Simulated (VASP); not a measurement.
# Y3Hg (I4/mmm) in VASP: single point with PBEsol

Aim: the single point of Y3Hg with PBEsol.

Everything below comes from runs of VASP 6.6.1. Logs are shortened: lines on timing, memory, paths and dates and some standing lists are left out, and cuts for length are marked.

### Step 1. The cell of the first run

Symmetry: I4/mmm, No. 139, tetragonal system. The conventional cell has a = 4.742 Å, b = 4.742 Å, c = 10.243 Å, α = 90.00°, β = 90.00°, γ = 90.00°. Within 4.4 Å of Y (site symmetry 4/mmm) lie 4 Hg at 3.35 Å and 8 Y at 3.49 Å. Y (site symmetry -4m2) has 8 Y at 3.35 to 3.49 Å and 4 Hg at 3.49 Å within 4.4 Å. Within 4.4 Å of Hg (site symmetry 4/mmm) lie 12 Y at 3.35 to 3.49 Å.

### Step 2. Single point, PBEsol (Mg replaced by Hg, lengths x 0.992, strained)

INCAR

```
SYSTEM = Y3Hg
  PREC = Accurate
  ENCUT = 500
  EDIFF = 1E-6
  ISMEAR = 0
  SIGMA = 0.1
  LREAL = .False.
  LASPH = .True.
  NELM = 120
  ALGO = Normal
  ISIF = 2
  LWAVE = .False.
  LCHARG = .False.
  GGA = PS
  NBANDS = 30
  GGA_COMPAT = .False.
```

KPOINTS

```
Automatic mesh
0
Gamma
  6 6 6
  0 0 0
```

POSCAR

```
Y3Hg
1.0
   -2.3709520998      2.3709520998      5.1217343657
    2.3709520998     -2.3709520998      5.1217343657
    2.3709520998      2.3709520998     -5.1217343657
Y Hg
3 1
Direct
    0.5000000000      0.5000000000      0.0000000000
    0.2500000000      0.7500000000      0.5000000000
    0.7500000000      0.2500000000      0.5000000000
    0.0000000000      0.0000000000      0.0000000000
```

Potentials or basis: VASP PAW PBE potentials, release 64 (Y_sv, Hg).

Command:

```console
$ cat potpaw_PBE.64/Y_sv/POTCAR potpaw_PBE.64/Hg/POTCAR > POTCAR
$ mpirun -np 1 vasp_std > vasp.out
```

OUTCAR:

```text
SYSTEM = Y3Hg
   PREC = Accurate
   ENCUT = 500
   EDIFF = 1E-6
   ISMEAR = 0
   LREAL = .False.
   LASPH = .True.
   NELM = 120
   ISIF = 2
   GGA = PS

 ion  position               nearest neighbor table
   1  0.500  0.500  0.000-   4 3.35   4 3.35   4 3.35   4 3.35   3 3.49   2 3.49   3 3.49   3 3.49
                             2 3.49   2 3.49   3 3.49   2 3.49
   2  0.250  0.750  0.500-   3 3.35   3 3.35   3 3.35   3 3.35   4 3.49   1 3.49   4 3.49   1 3.49
                             4 3.49   4 3.49   1 3.49   1 3.49
   3  0.750  0.250  0.500-   2 3.35   2 3.35   2 3.35   2 3.35   4 3.49   1 3.49   4 3.49   4 3.49
                             1 3.49   1 3.49   4 3.49   1 3.49
   4  0.000  0.000  0.000-   1 3.35   1 3.35   1 3.35   1 3.35   3 3.49   2 3.49   3 3.49   2 3.49
                             3 3.49   3 3.49   2 3.49   2 3.49

  LATTYP: Found a body centered tetragonal cell.
 ALAT       =     4.7419041996
 C/A-ratio  =     2.1602015351

  Lattice vectors:

 A1 = (  -2.3709520998,   2.3709520998,   5.1217343657)
 A2 = (   2.3709520998,  -2.3709520998,   5.1217343657)
 A3 = (   2.3709520998,   2.3709520998,  -5.1217343657)

Analysis of symmetry for initial positions (statically):
=====================================================================
 Subroutine PRICEL returns:
 Original cell was already a primitive cell.

 Routine SETGRP: Setting up the symmetry group for a
 body centered tetragonal supercell.

 Subroutine GETGRP returns: Found 16 space group operations
 (whereof 16 operations were pure point group operations)
 out of a pool of 16 trial point group operations.

The static configuration has the point symmetry D_4h.

Analysis of symmetry for dynamics (positions and initial velocities):
=====================================================================
 Subroutine PRICEL returns:
 Original cell was already a primitive cell.

 Routine SETGRP: Setting up the symmetry group for a
 body centered tetragonal supercell.

 Subroutine GETGRP returns: Found 16 space group operations
 (whereof 16 operations were pure point group operations)
 out of a pool of 16 trial point group operations.

The dynamic configuration has the point symmetry D_4h.

 Subroutine INISYM returns: Found 16 space group operations
 (whereof 16 operations are pure point group operations),
 and found     1 'primitive' translations

----------------------------------------------------------------------------------------

                                     Primitive cell

  volume of cell :     115.1656

  direct lattice vectors                    reciprocal lattice vectors
    -2.370952100  2.370952100  5.121734366     0.000000000  0.210885745  0.097623181
     2.370952100 -2.370952100  5.121734366     0.210885745  0.000000000  0.097623181
     2.370952100  2.370952100 -5.121734366     0.210885745  0.210885745  0.000000000

  length of vectors
     6.121682010  6.121682010  6.121682010     0.232385634  0.232385634  0.298237481

  position of ions in fractional coordinates (direct lattice)
     0.500000000  0.500000000  0.000000000
     0.250000000  0.750000000  0.500000000
     0.750000000  0.250000000  0.500000000
     0.000000000  0.000000000  0.000000000

  ion indices of the primitive-cell ions
   primitive index   ion index
                 1           1
                 2           2
                 3           3
                 4           4

----------------------------------------------------------------------------------------

 KPOINTS: Automatic mesh

Automatic generation of k-mesh.
 Grid dimensions read from file:
 generate k-points for:    6    6    6

 Generating k-lattice:

  Cartesian coordinates                     Fractional coordinates (reciprocal lattice)
     0.000000000  0.035147624  0.016270530     0.166666667  0.000000000  0.000000000
     0.035147624  0.000000000  0.016270530     0.000000000  0.166666667  0.000000000
     0.035147624  0.035147624  0.000000000     0.000000000  0.000000000  0.166666667

  Length of vectors
     0.038730939  0.038730939  0.049706247

  Shift w.r.t. Gamma in fractional coordinates (k-lattice)
     0.000000000  0.000000000  0.000000000

 Subroutine IBZKPT returns following result:
 ===========================================

 Found     30 irreducible k-points:

 Following reciprocal coordinates:
            Coordinates               Weight
  0.000000  0.000000  0.000000      1.000000
  0.166667  0.000000 -0.000000      8.000000
  0.333333  0.000000 -0.000000      8.000000
  0.500000  0.000000 -0.000000      4.000000
  0.166667  0.166667 -0.000000      8.000000
  0.333333  0.166667 -0.000000     16.000000
[... 16 lines left out ...]
 -0.333333 -0.333333  0.166667      8.000000
 -0.166667 -0.333333  0.166667      8.000000
 [... further k-points ...]
   k-points           NKPTS =     30   k-points in BZ     NKDIM =     30   number of bands    NBANDS=     30
   number of dos      NEDOS =    301   number of ions     NIONS =      4
   total plane-waves  NPLWV = 110592
   dimension x,y,z NGX =    48 NGY =   48 NGZ =   48
   dimension x,y,z NGXF=    96 NGYF=   96 NGZF=   96
   ions per type =               3   1
   NGX,Y,Z   is equivalent  to a cutoff of  13.04, 13.04, 13.04 a.u.
   NGXF,Y,Z  is equivalent  to a cutoff of  26.07, 26.07, 26.07 a.u.
 SYSTEM =  Y3Hg
   PREC   = accura    normal or accurate (medium, high low for compatibility)
   ISTART =      0    job   : 0-new  1-cont  2-samecut
   ICHARG =      2    charge: 1-file 2-atom 10-const
   ISPIN  =      1    spin polarized calculation?
   LNONCOLLINEAR =      F non collinear calculations
   LSORBIT =      F    spin-orbit coupling
   LASPH  =      T    aspherical Exc in radial PAW
   ENCUT  =  500.0 eV  36.75 Ry    6.06 a.u.  11.16 11.16 11.16*2*pi/ulx,y,z
   NELM   =    120;   NELMIN=  2; NELMDL= -5     # of ELM steps
   EDIFF  = 0.1E-05   stopping-criterion for ELM
   LREAL  =      F    real-space projection
   EDIFFG = 0.1E-04   stopping-criterion for IOM
   NSW    =      0    number of steps for IOM
   IBRION =     -1    ionic relax: 0-MD 1-quasi-New 2-CG
   NFREE  =      0    steps in history (QN), initial steepest desc. (CG)
   ISIF   =      2    stress and relaxation
   ISYM   =      2    0-nonsym 1-usesym 2-fastsym
   POTIM  = 0.5000    time-step for ionic-motion
   TEBEG  =    0.0;   TEEND  =   0.0 temperature during run
   PSTRESS=    0.0 pullay stress
   NELECT =      45.0000    total number of electrons
   NUPDOWN=      -1.0000    fix difference up-down
   EMIN   =  10.00;   EMAX   =-10.00  energy-range for DOS
   EFERMI =   0.00;   METHOD = LEGACY
   ISMEAR =     0;   SIGMA  =   0.10  broadening in eV -4-tet -1-fermi 0-gaus
   EFERMI_NEDOS =   21; number of points for ismear=-14 and -15
   IALGO  =     38    algorithm
   IMIX   =      4    mixing-type and parameters
     AMIX     =   0.40;   BMIX     =  1.00
     AMIX_MAG =   1.60;   BMIX_MAG =  1.00
  volume/ion in A,a.u.               =      28.79       194.29
  Fermi-wavevector in a.u.,A,eV,Ry     =   1.196846  2.261710 19.489522  1.432439
  Thomas-Fermi vector in A             =   2.332776
   LORBIT       =      0    0 simple, 1 ext, 2 COOP (PROOUT), +10 PAW based schemes
   GGA     = PS    functional components
   LHFCALC =     F    Hartree Fock is set to
   AEXX    =    0.0000 exact exchange contribution
   IVDW    =     0    specifies the selected vdW correction
   LEPSILON=     F    determine dielectric tensor
   LRPA    =     F    only Hartree local field effects (RPA)
 non-spin polarized calculation
 Gauss-broadening in eV      SIGMA  =   0.10
  energy-cutoff  :      500.00
  volume of cell :      115.17
 maximum number of plane-waves:      2963
 NGX is ok and might be reduce to    48
   NGX = 23   NGY = 23   NGZ = 23

 number of electron      45.0000001 magnetization

 Free energy of the ion-electron system (eV)
  ---------------------------------------------------
  ext. energy  EPLUGINS =         0.00000000
  ---------------------------------------------------
  free energy    TOTEN  =       -21.71465106 eV

  energy without entropy =      -21.68042098  energy(sigma->0) =      -21.69753602

 E-fermi :   3.1632     XC(G=0): -10.0779

 val. band max:        3.1459343409   @ k =   0.3333   0.1667  -0.0000
 cond. band min:       3.1784173767   @ k =   0.5000   0.3333  -0.0000
 fundamental gap:      0.0324830358
 Fermi energy:         3.1632406762

 k-point     1 :       0.0000    0.0000    0.0000
  band No.  band energies     occupation
      1     -39.5028      2.00000
      2     -39.3929      2.00000
      3     -39.3844      2.00000
      4     -19.7423      2.00000
      5     -19.7111      2.00000
      6     -19.7111      2.00000
[... 22 lines left out ...]
     29       5.9807      0.00000
     30       6.5157      0.00000

 k-point     2 :       0.1667    0.0000   -0.0000
  band No.  band energies     occupation
      1     -39.4942      2.00000
      2     -39.3950      2.00000
      3     -39.3908      2.00000
      4     -19.7504      2.00000
      5     -19.6850      2.00000
      6     -19.6599      2.00000
[... 22 lines left out ...]
     29       6.2247      0.00000
     30       6.3457      0.00000

 k-point     3 :       0.3333    0.0000   -0.0000
  band No.  band energies     occupation
      1     -39.4712      2.00000
      2     -39.4108      2.00000
      3     -39.3976      2.00000
      4     -19.7111      2.00000
      5     -19.6179      2.00000
      6     -19.6179      2.00000
[... 22 lines left out ...]
     29       6.0952      0.00000
     30       6.3929      0.00000

 k-point     4 :       0.5000    0.0000   -0.0000
  band No.  band energies     occupation
      1     -39.4469      2.00000
      2     -39.4332      2.00000
      3     -39.3994      2.00000
      4     -19.6766      2.00000
      5     -19.5886      2.00000
      6     -19.5646      2.00000
[... 616 lines left out ...]
     29       5.7939      0.00000
     30       6.3538      0.00000

 k-point    23 :      -0.3333   -0.3333    0.1667
  band No.  band energies     occupation
      1     -39.4754      2.00000
      2     -39.4079      2.00000
      3     -39.3966      2.00000
      4     -19.7709      2.00000
      5     -19.6390      2.00000
      6     -19.6367      2.00000
[... 22 lines left out ...]
     29       6.5685      0.00000
     30       6.6009      0.00000

 k-point    24 :      -0.1667   -0.3333    0.1667
  band No.  band energies     occupation
      1     -39.4866      2.00000
      2     -39.4029      2.00000
      3     -39.3907      2.00000
      4     -19.7234      2.00000
      5     -19.7122      2.00000
      6     -19.6636      2.00000
[... 22 lines left out ...]
     29       6.0810      0.00000
     30       6.8352      0.00000

 [... further k-points ...]
[... 5 lines left out ...]
  --------------------------------------------------------------------------------------
  -------------------------------------------------------------------------------------
  Total       -2.4242566     -2.4242566     -2.9156399      0.0000000     -0.0000000      0.0000000
  in kB      -33.7261350    -33.7261350    -40.5622343      0.0000000     -0.0000000      0.0000000
  external PRESSURE =     -36.0048348 kB  Pullay stress =       0.0000000 kB

 VOLUME and BASIS-vectors are now :
 -----------------------------------------------------------------------------
  energy-cutoff  :      500.00
  volume of cell :      115.17
      direct lattice vectors                 reciprocal lattice vectors
    -2.370952100  2.370952100  5.121734366     0.000000000  0.210885745  0.097623181
     2.370952100 -2.370952100  5.121734366     0.210885745  0.000000000  0.097623181
     2.370952100  2.370952100 -5.121734366     0.210885745  0.210885745  0.000000000

 POSITION                                       TOTAL-FORCE (eV/Angst)
 -----------------------------------------------------------------------------------
      0.00000      0.00000      5.12173         0.000000     -0.000000      0.000000
      2.37095      0.00000      2.56087         0.000000      0.000000     -0.000000
      0.00000      2.37095      2.56087        -0.000000     -0.000000      0.000000
      0.00000      0.00000      0.00000         0.000000     -0.000000      0.000000
 -----------------------------------------------------------------------------------
    total drift:                                0.000000     -0.000000      0.000000

  FREE ENERGIE OF THE ION-ELECTRON SYSTEM (eV)
  ---------------------------------------------------
  free  energy   TOTEN  =       -21.7146510593 eV

  energy  without entropy=      -21.6804209750  energy(sigma->0) =      -21.69753602
```

Run time: 2.2 min. Hardware: 1 thread of Intel Xeon Platinum 8488C (Sapphire Rapids), shared host; peak memory 0.37 GiB.

Results:

```yaml
Free_energy: -21.7147 eV
Pressure: -3.6 GPa
Band_gap_on_the_k_mesh: zero (an odd number of electrons rules out a gap without spin polarisation)
```

Stress tensor (GPa, compression positive):
```
-3.37  0.00  0.00
 0.00 -3.37  0.00
 0.00  0.00 -4.06
```

Caveat: the cell differs from its parent crystal (Mg replaced by Hg, lengths x 0.992, strained); the cell stands under tension; the PAW data sets were made with another functional, which shifts forces and pressure a little; spin-orbit coupling is left out, which moves the levels of the heavy elements.

The gap in the log of VASP goes by the Fermi energy; the results here count the filled bands.